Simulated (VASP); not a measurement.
# A single sheet of Bi2Se3: what the settings do to the work function

Aim: find which settings matter for a slab model of a single sheet of Bi2Se3, and what they cost.

Main program and level: VASP 6.6.1; PBE; plane waves and PAW (Se, Bi), in the first sound run; inputs show where later runs differ.

This is a report of a sequence of runs, with most program output left out.

## (1) The starting structure

The cell holds 5 atoms: 3 Se and 2 Bi. Cell: a = 4.143 Å, b = 4.143 Å, c = 21.966 Å, α = 90.0°, β = 90.0°, γ = 120.0°. It derives from Bi2Se3 (Paraguanajuatite). 1 sheet cut from a layered arrangement of the crystal. Vacuum lies along c.

Structure file:

```xyz
5
Lattice="4.1430 0.0000 0.0000 -2.0715 3.5879 0.0000 0.0000 0.0000 21.9662" Properties=species:S:1:pos:R:3
Se    0.0000    2.3920   14.4662
Se    2.0715    1.1960   10.9831
Se    0.0000    0.0000    7.5000
Bi    0.0000    0.0000   12.9151
Bi    0.0000    2.3920    9.0511
```

## (2) The base run

The base run sets the number that all others are held against.

Contents of INCAR:

```
SYSTEM = Bi2Se3
PREC = Normal
ENCUT = 350
EDIFF = 1E-06
NELM = 120
ISMEAR = 0
SIGMA = 0.05
LREAL = .FALSE.
ALGO = Normal
GGA = PE
NBANDS = 20
LORBIT = 11
LWAVE = .FALSE.
LCHARG = .FALSE.
KPAR = 4
LASPH = .TRUE.
IDIPOL = 3
LDIPOL = .TRUE.
DIPOL = 0.5 0.5 0.5
LVHAR = .TRUE.
LVACPOTAV = .TRUE.
NEDOS = 1500
```

Contents of POSCAR:

```
Bi2Se3
1.0
    4.1430000000      0.0000000000      0.0000000000
   -2.0715000000      3.5879432480      0.0000000000
    0.0000000000      0.0000000000     21.9661842666
Se Bi
3 2
Direct
    0.3333333330      0.6666666670      0.6585660980
    0.6666666670      0.3333333330      0.5000000000
    0.0000000000      0.0000000000      0.3414339020
    0.0000000000      0.0000000000      0.5879522560
    0.3333333330      0.6666666670      0.4120477440
```

Contents of KPOINTS:

```
Automatic mesh
0
Gamma
9 9 1
0 0 0
```

Potentials, in the order of the species: Se and Bi (PBE family, release 64).

Launch:

```bash
$ mpirun -np 4 vasp_std
```

Wall time 8 s (4 MPI ranks of Intel Xeon 6975P-C (Granite Rapids), shared host); peak memory 0.87 GiB; 28 s of CPU time.

The gap is read on the k-mesh alone, so it is an upper bound where the band edges lie off the mesh. The data set Bi keeps the semicore shell frozen, which is cheaper and a little less accurate.

This step gave:

| Item | Value |
| --- | --- |
| electronic cycles | 20 |
| electrons | 28 |
| free energy (TOTEN) | -20.20 eV |
| Fermi energy | -1.481 eV |
| metallic | no |
| dipole moment | 0, 0, 3.00e-6 e·Å |
| vacuum levels | 4.248, 4.248 eV |
| ionisation potentials of the upper and lower face | 5.955, 5.955 eV |
| electron affinities of the upper and lower face | 5.083, 5.083 eV |
| highest filled level below the vacuum | 5.955 eV |
| gap on the k-mesh | 0.8721 eV |
| least direct gap on the k-mesh | 1.283 eV |

Zero at the Fermi level. Planar average of the electrostatic potential against height:

height (Å), planar average of the electrostatic potential (eV) and a bar from the least value:
```
        0        5.7 ##############################
        1        5.7 ##############################
        2        5.7 ##############################
        3        5.7 ##############################
        4        5.7 ##############################
        5        5.7 ##############################
        6        5.3 #############################
        7       -1.8 ################
        8       -5.3 #########
        9      -10.0 
       10       -1.3 #################
       11       -4.5 ##########
       12       -1.6 ################
       13      -10.0 
       14       -5.3 #########
       15       -1.4 ################
       16        5.3 #############################
       17        5.7 ##############################
       18        5.7 ##############################
       19        5.7 ##############################
       20        5.7 ##############################
       21        5.7 ##############################
```

Density of states in the PAW spheres, an atom over height of the layer and energy from the Fermi level.

Ten even steps from '_' (0.00 states/eV) to '@' (1.09 states/eV), each cell a mean:
```
__________
__________
##::**::##
**::%%::**
**..@@..**
++::--::++
++==::==++
**++--++**
++++==++++
--==--==--
--++==++--
..::::::..
__::::::__
__::::::__
__________
__________
__________
__________
__________
__________
__________
__________
```
Columns: height of the layer (Å) from 7.5 to 14.5 (not evenly spaced); rows upwards: energy from the Fermi level (eV) from -7.9 to 0.5.

Force by atom:

| atom | x (eV/Å) | y (eV/Å) | z (eV/Å) | size |
| --- | --- | --- | --- | --- |
| Se1 | 0.000 | 0.000 | 0.248 | 0.248 |
| Se2 | 0.000 | 0.000 | 0.000 | 0.000 |
| Se3 | 0.000 | 0.000 | -0.248 | 0.248 |
| Bi4 | 0.000 | 0.000 | -0.071 | 0.071 |
| Bi5 | 0.000 | 0.000 | 0.071 | 0.071 |

The highest filled level lies 5.96 eV below the vacuum at the upper face.

The map of layer states is cut here 0.5 eV above the Fermi level, so it leaves out the states above that.

## (3) Another mesh, mesh points along a 3, k-mesh 3×3×1

The mesh decides how well the Fermi level or the band edge is found.

Edit INCAR of step 2 so:

```diff
@@ -14,3 +14,3 @@
 LCHARG = .FALSE.
-KPAR = 4
+NCORE = 4
 LASPH = .TRUE.
@@ -21,2 +21 @@
 LVACPOTAV = .TRUE.
-NEDOS = 1500
```

POSCAR is that of step 2.

Contents of KPOINTS:

```
Automatic mesh
0
Gamma
3 3 1
0 0 0
```

Launch:

```bash
$ mpirun -np 4 vasp_std
```

Wall time 3.2 s (4 MPI ranks); peak memory 0.48 GiB.

A gap read on the k-mesh alone can miss the band edges.

This step gave:

```
electronic cycles                                 : 15
free energy (TOTEN)                               : -20.18 eV
Fermi energy                                      : -1.722 eV
vacuum levels                                     : 4.243, 4.243 eV
ionisation potentials of the upper and lower face : 6.204, 6.204 eV
electron affinities of the upper and lower face   : 5.075, 5.075 eV
highest filled level below the vacuum             : 6.204 eV
gap on the k-mesh                                 : 1.129 eV
```

Force by atom:

| atom | x (eV/Å) | y (eV/Å) | z (eV/Å) | size |
| --- | --- | --- | --- | --- |
| Se1 | 0.000 | 0.000 | 0.032 | 0.032 |
| Se2 | 0.000 | 0.000 | 0.000 | 0.000 |
| Se3 | 0.000 | 0.000 | -0.032 | 0.032 |
| Bi4 | 0.000 | 0.000 | 0.121 | 0.121 |
| Bi5 | 0.000 | 0.000 | -0.121 | 0.121 |

Against the base run its depth below the vacuum changes by +0.25 eV and the energy by +3.0 meV an atom.

## (4) Another mesh, mesh points along a 6, k-mesh 6×6×1

Edit INCAR of step 3 so:

```diff
@@ -14,3 +14,3 @@
 LCHARG = .FALSE.
-NCORE = 4
+KPAR = 4
 LASPH = .TRUE.
```

POSCAR is that of step 3.

Contents of KPOINTS:

```
Automatic mesh
0
Gamma
6 6 1
0 0 0
```

Launch:

```bash
$ mpirun -np 4 vasp_std
```

Run time: 6.8 s. Hardware: 4 MPI ranks; peak memory 0.83 GiB; 24 s of CPU time.

Against the base run its depth below the vacuum changes by +0.06 eV and the energy by +0.5 meV an atom.

## (5) Another mesh, mesh points along a 12, k-mesh 12×12×1

INCAR is that of step 4.

POSCAR is that of step 4.

Contents of KPOINTS:

```
Automatic mesh
0
Gamma
12 12 1
0 0 0
```

Launch:

```bash
$ mpirun -np 4 vasp_std
```

Run time: 10 s. Hardware: 4 MPI ranks; peak memory 0.92 GiB; 37 s of CPU time.

Against the base run its depth below the vacuum changes by -0.01 eV and the energy by -0.5 meV an atom.

## (6) Side by side

Times are for 4 MPI ranks of Intel Xeon 6975P-C (Granite Rapids), shared host. The runs compared:

| no. | mesh points along a | highest filled level below the vacuum (eV) | energy at zero smearing (eV) | time | memory (GiB) |
| --- | --- | --- | --- | --- | --- |
| 1 | 3 | 6.204 | -20.18 | 3.2 s | 0.48 |
| 2 | 6 | 6.013 | -20.20 | 6.8 s | 0.83 |
| 3 | 12 | 5.949 | -20.20 | 10 s | 0.92 |

## (7) Another vacuum, vacuum width 5

Too little vacuum lets the faces of neighbouring images overlap, and too much only costs plane waves.

INCAR is that of step 5.

Contents of POSCAR:

```
Bi2Se3
1.0
    4.1430000000      0.0000000000      0.0000000000
   -2.0715000000      3.5879432480      0.0000000000
    0.0000000000      0.0000000000     11.9661842542
Se Bi
3 2
Direct
    0.3333333330      0.6666666670      0.7910779287
    0.6666666670      0.3333333330      0.5000000000
    0.0000000000      0.0000000000      0.2089220713
    0.0000000000      0.0000000000      0.6614529261
    0.3333333330      0.6666666670      0.3385470739
```

Contents of KPOINTS:

```
Automatic mesh
0
Gamma
9 9 1
0 0 0
```

Launch:

```bash
$ mpirun -np 4 vasp_std
```

The job ended after 4.2 s (4 MPI ranks; peak memory 0.63 GiB; 14 s of CPU time).

Numbers from this step:

- electronic cycles: 15
- free energy (TOTEN): -20.21 eV
- Fermi energy: 2.077 eV
- gap on the k-mesh: 0.8769 eV
- least direct gap on the k-mesh: 1.174 eV

Force by atom:

| atom | x (eV/Å) | y (eV/Å) | z (eV/Å) | size |
| --- | --- | --- | --- | --- |
| Se1 | 0.000 | 0.000 | 0.257 | 0.257 |
| Se2 | 0.000 | 0.000 | 0.000 | 0.000 |
| Se3 | 0.000 | 0.000 | -0.257 | 0.257 |
| Bi4 | 0.000 | 0.000 | -0.071 | 0.071 |
| Bi5 | 0.000 | 0.000 | 0.071 | 0.071 |

The program found no flat vacuum in this gap and printed no vacuum level, so no level below the vacuum can be given.

## (8) Another vacuum, vacuum width 8

INCAR is that of step 7.

Contents of POSCAR:

```
Bi2Se3
1.0
    4.1430000000      0.0000000000      0.0000000000
   -2.0715000000      3.5879432480      0.0000000000
    0.0000000000      0.0000000000     14.9661842542
Se Bi
3 2
Direct
    0.3333333330      0.6666666670      0.7327308062
    0.6666666670      0.3333333330      0.5000000000
    0.0000000000      0.0000000000      0.2672691938
    0.0000000000      0.0000000000      0.6290893810
    0.3333333330      0.6666666670      0.3709106190
```

KPOINTS is that of step 7.

Launch:

```bash
$ mpirun -np 4 vasp_std
```

The job ended after 4.8 s (4 MPI ranks; peak memory 0.7 GiB; 16 s of CPU time).

Against the base run its depth below the vacuum changes by -0.02 eV and the energy by +0.2 meV an atom.

## (9) Another vacuum, vacuum width 24

INCAR is that of step 8.

Contents of POSCAR:

```
Bi2Se3
1.0
    4.1430000000      0.0000000000      0.0000000000
   -2.0715000000      3.5879432480      0.0000000000
    0.0000000000      0.0000000000     30.9661842542
Se Bi
3 2
Direct
    0.3333333330      0.6666666670      0.6124805077
    0.6666666670      0.3333333330      0.5000000000
    0.0000000000      0.0000000000      0.3875194923
    0.0000000000      0.0000000000      0.5623898458
    0.3333333330      0.6666666670      0.4376101542
```

KPOINTS is that of step 8.

Launch:

```bash
$ mpirun -np 4 vasp_std
```

Elapsed: 10 s, on 4 MPI ranks; peak memory 1 GiB; 36 s of CPU time.

Against the base run its depth below the vacuum changes by -0.00 eV and the energy by -0.1 meV an atom.

## (10) Comparing the runs

Times are for 4 MPI ranks of Intel Xeon 6975P-C (Granite Rapids), shared host. The series side by side:

| no. | vacuum width | electronic cycles | pressure (GPa) | VBM (eV) | CBM (eV) | gap on the k-mesh (eV) | time | memory (GiB) |
| --- | --- | --- | --- | --- | --- | --- | --- | --- |
| 1 | 5 | 15 | 1.361 | 1.824 | 2.701 | 0.8769 | 4.2 s | 0.63 |
| 2 | 8 | 15 | 1.103 | 0.2792 | 1.151 | 0.8722 | 4.8 s | 0.7 |
| 3 | 24 | 20 | 0.5336 | -2.942 | -2.070 | 0.8721 | 10 s | 1.0 |

## (11) A lower cutoff, ENCUT 210

A lower cutoff is cheaper, and the test is whether a potential difference survives it better than the total energy.

Edit INCAR of step 9 so:

```diff
@@ -2,3 +2,3 @@
 PREC = Normal
-ENCUT = 350
+ENCUT = 210
 EDIFF = 1E-06
```

Contents of POSCAR:

```
Bi2Se3
1.0
    4.1430000000      0.0000000000      0.0000000000
   -2.0715000000      3.5879432480      0.0000000000
    0.0000000000      0.0000000000     21.9661842666
Se Bi
3 2
Direct
    0.3333333330      0.6666666670      0.6585660980
    0.6666666670      0.3333333330      0.5000000000
    0.0000000000      0.0000000000      0.3414339020
    0.0000000000      0.0000000000      0.5879522560
    0.3333333330      0.6666666670      0.4120477440
```

KPOINTS is that of step 9.

Launch:

```bash
$ mpirun -np 4 vasp_std
```

It took 4.8 s on 4 MPI ranks; peak memory 0.6 GiB.

This step gave:

| Property | Result |
| --- | --- |
| free energy (TOTEN) | -20.19 eV |
| Fermi energy | -1.432 eV |
| dipole moment | 0, 0, -1.70e-5 e·Å |
| vacuum levels | 4.243, 4.243 eV |
| ionisation potentials of the upper and lower face | 5.949, 5.949 eV |
| electron affinities of the upper and lower face | 5.078, 5.078 eV |
| highest filled level below the vacuum | 5.949 eV |
| gap on the k-mesh | 0.8706 eV |
| least direct gap on the k-mesh | 1.282 eV |

Against the base run its depth below the vacuum changes by -0.01 eV and the energy by +1.6 meV an atom.

## (12) A lower cutoff, ENCUT 280

Edit INCAR of step 11 so:

```diff
@@ -2,3 +2,3 @@
 PREC = Normal
-ENCUT = 210
+ENCUT = 280
 EDIFF = 1E-06
```

POSCAR is that of step 11.

KPOINTS is that of step 11.

Launch:

```bash
$ mpirun -np 4 vasp_std
```

Wall time 6.2 s (4 MPI ranks); peak memory 0.72 GiB; 22 s of CPU time.

This step gave:

```
free energy (TOTEN)                               : -20.20 eV
Fermi energy                                      : -1.433 eV
dipole moment                                     : 0, 0, 0 e·Å
vacuum levels                                     : 4.246, 4.246 eV
ionisation potentials of the upper and lower face : 5.953, 5.953 eV
electron affinities of the upper and lower face   : 5.081, 5.081 eV
highest filled level below the vacuum             : 5.953 eV
gap on the k-mesh                                 : 0.8721 eV
least direct gap on the k-mesh                    : 1.284 eV
```

Against the base run its depth below the vacuum changes by -0.00 eV and the energy by +0.1 meV an atom.

## (13) Another smearing width, SIGMA 0.02

The width trades sharpness at the Fermi level against the mesh needed.

Edit INCAR of step 12 so:

```diff
@@ -2,3 +2,3 @@
 PREC = Normal
-ENCUT = 280
+ENCUT = 350
 EDIFF = 1E-06
@@ -6,3 +6,3 @@
 ISMEAR = 0
-SIGMA = 0.05
+SIGMA = 0.02
 LREAL = .FALSE.
```

POSCAR is that of step 12.

KPOINTS is that of step 12.

Launch:

```bash
$ mpirun -np 4 vasp_std
```

It took 8 s on 4 MPI ranks; peak memory 0.86 GiB; 28 s of CPU time.

This step gave:

| Quantity | Value |
| --- | --- |
| Fermi energy | -1.565 eV |
| dipole moment | 0, 0, 3.00e-6 e·Å |
| vacuum levels | 4.248, 4.248 eV |
| ionisation potentials of the upper and lower face | 5.955, 5.955 eV |
| electron affinities of the upper and lower face | 5.083, 5.083 eV |
| highest filled level below the vacuum | 5.955 eV |
| least direct gap on the k-mesh | 1.283 eV |

Against the base run its depth below the vacuum changes by +0.00 eV and the energy by +0.0 meV an atom.

## (14) Another smearing width, SIGMA 0.4

Edit INCAR of step 13 so:

```diff
@@ -6,3 +6,3 @@
 ISMEAR = 0
-SIGMA = 0.02
+SIGMA = 0.4
 LREAL = .FALSE.
```

POSCAR is that of step 13.

KPOINTS is that of step 13.

Launch:

```bash
$ mpirun -np 4 vasp_std
```

Elapsed: 8 s, on 4 MPI ranks; peak memory 0.87 GiB; 28 s of CPU time.

Numbers from this step:

| Quantity | Value |
| --- | --- |
| energy at zero smearing | -20.20 eV |
| Fermi energy | -1.048 eV |
| vacuum levels | 4.247, 4.247 eV |
| ionisation potentials of the upper and lower face | 5.954, 5.954 eV |
| electron affinities of the upper and lower face | 5.081, 5.081 eV |
| highest filled level below the vacuum | 5.954 eV |
| gap on the k-mesh | 0.8736 eV |
| least direct gap on the k-mesh | 1.285 eV |

Against the base run its depth below the vacuum changes by -0.00 eV and the energy by +0.5 meV an atom.

## (15) Another level, functional LDA, disp none

This step: LDA; plane waves and PAW (Se, Bi) (VASP 6.6.1).

Beside the numerical settings stands the choice of exchange and correlation.

Edit INCAR of step 14 so:

```diff
@@ -6,6 +6,6 @@
 ISMEAR = 0
-SIGMA = 0.4
+SIGMA = 0.05
 LREAL = .FALSE.
 ALGO = Normal
-GGA = PE
+GGA = CA
 NBANDS = 20
```

POSCAR is that of step 14.

KPOINTS is that of step 14.

Launch:

```bash
$ mpirun -np 4 vasp_std
```

The job ended after 5.8 s (4 MPI ranks; peak memory 0.73 GiB).

The PAW data sets were made with PBE, though LDA sets exist; this is a small mismatch.

This step gave:

```yaml
free_energy_toten: -23.22 eV
fermi_energy: -1.719 eV
vacuum_levels: 4.228, 4.228 eV
ionisation_potentials_of_the_upper_and_lower_face: 6.168, 6.168 eV
electron_affinities_of_the_upper_and_lower_face: 5.426, 5.426 eV
highest_filled_level_below_the_vacuum: 6.168 eV
gap_on_the_k_mesh: 0.7426 eV
least_direct_gap_on_the_k_mesh: 1.183 eV
```

Force by atom:

| atom | x (eV/Å) | y (eV/Å) | z (eV/Å) | size |
| --- | --- | --- | --- | --- |
| Se1 | 0.000 | 0.000 | -0.132 | 0.132 |
| Se2 | 0.000 | 0.000 | 0.000 | 0.000 |
| Se3 | 0.000 | 0.000 | 0.132 | 0.132 |
| Bi4 | 0.000 | 0.000 | -0.082 | 0.082 |
| Bi5 | 0.000 | 0.000 | 0.082 | 0.082 |

Against the base run its depth below the vacuum changes by +0.21 eV.

## (16) Another level, functional PBEsol, disp none

This step: PBEsol; plane waves and PAW (Se, Bi) (VASP 6.6.1).

Edit INCAR of step 15 so:

```diff
@@ -9,3 +9,3 @@
 ALGO = Normal
-GGA = CA
+GGA = PS
 NBANDS = 20
```

POSCAR is that of step 15.

KPOINTS is that of step 15.

Launch:

```bash
$ mpirun -np 4 vasp_std
```

Elapsed: 8 s, on 4 MPI ranks; peak memory 0.87 GiB.

The PAW data sets were made with PBE, which is usual practice but a small mismatch for other functionals.

Against the base run its depth below the vacuum changes by +0.03 eV.

## (17) Another level, functional RPBE, disp none

This step: RPBE; plane waves and PAW (Se, Bi) (VASP 6.6.1).

Edit INCAR of step 16 so:

```diff
@@ -9,3 +9,3 @@
 ALGO = Normal
-GGA = PS
+GGA = RP
 NBANDS = 20
```

POSCAR is that of step 16.

KPOINTS is that of step 16.

Launch:

```bash
$ mpirun -np 4 vasp_std
```

Elapsed: 8 s, on 4 MPI ranks; peak memory 0.87 GiB; 29 s of CPU time.

Against the base run its depth below the vacuum changes by -0.08 eV.

(Part 1 of 2 ends here.)

[Lines on the potential files, build, host, timing and source positions are cut from VASP's logs without a mark.]

[Logs are printed without paths, hosts, clocks, repeated set-up lines and the standing remarks that a program may print on its own settings, such as how far it seeks lower states.]

[Hosts, paths, dates, database ids (printed as entryN), source tags and the programs' standing remarks are cut or masked in the printed files.]

[Runs that stopped without an error message from VASP are left out.]

[In band tables of VASP the shares of atoms and orbitals are scaled to a sum of 1 inside the atoms' spheres.]
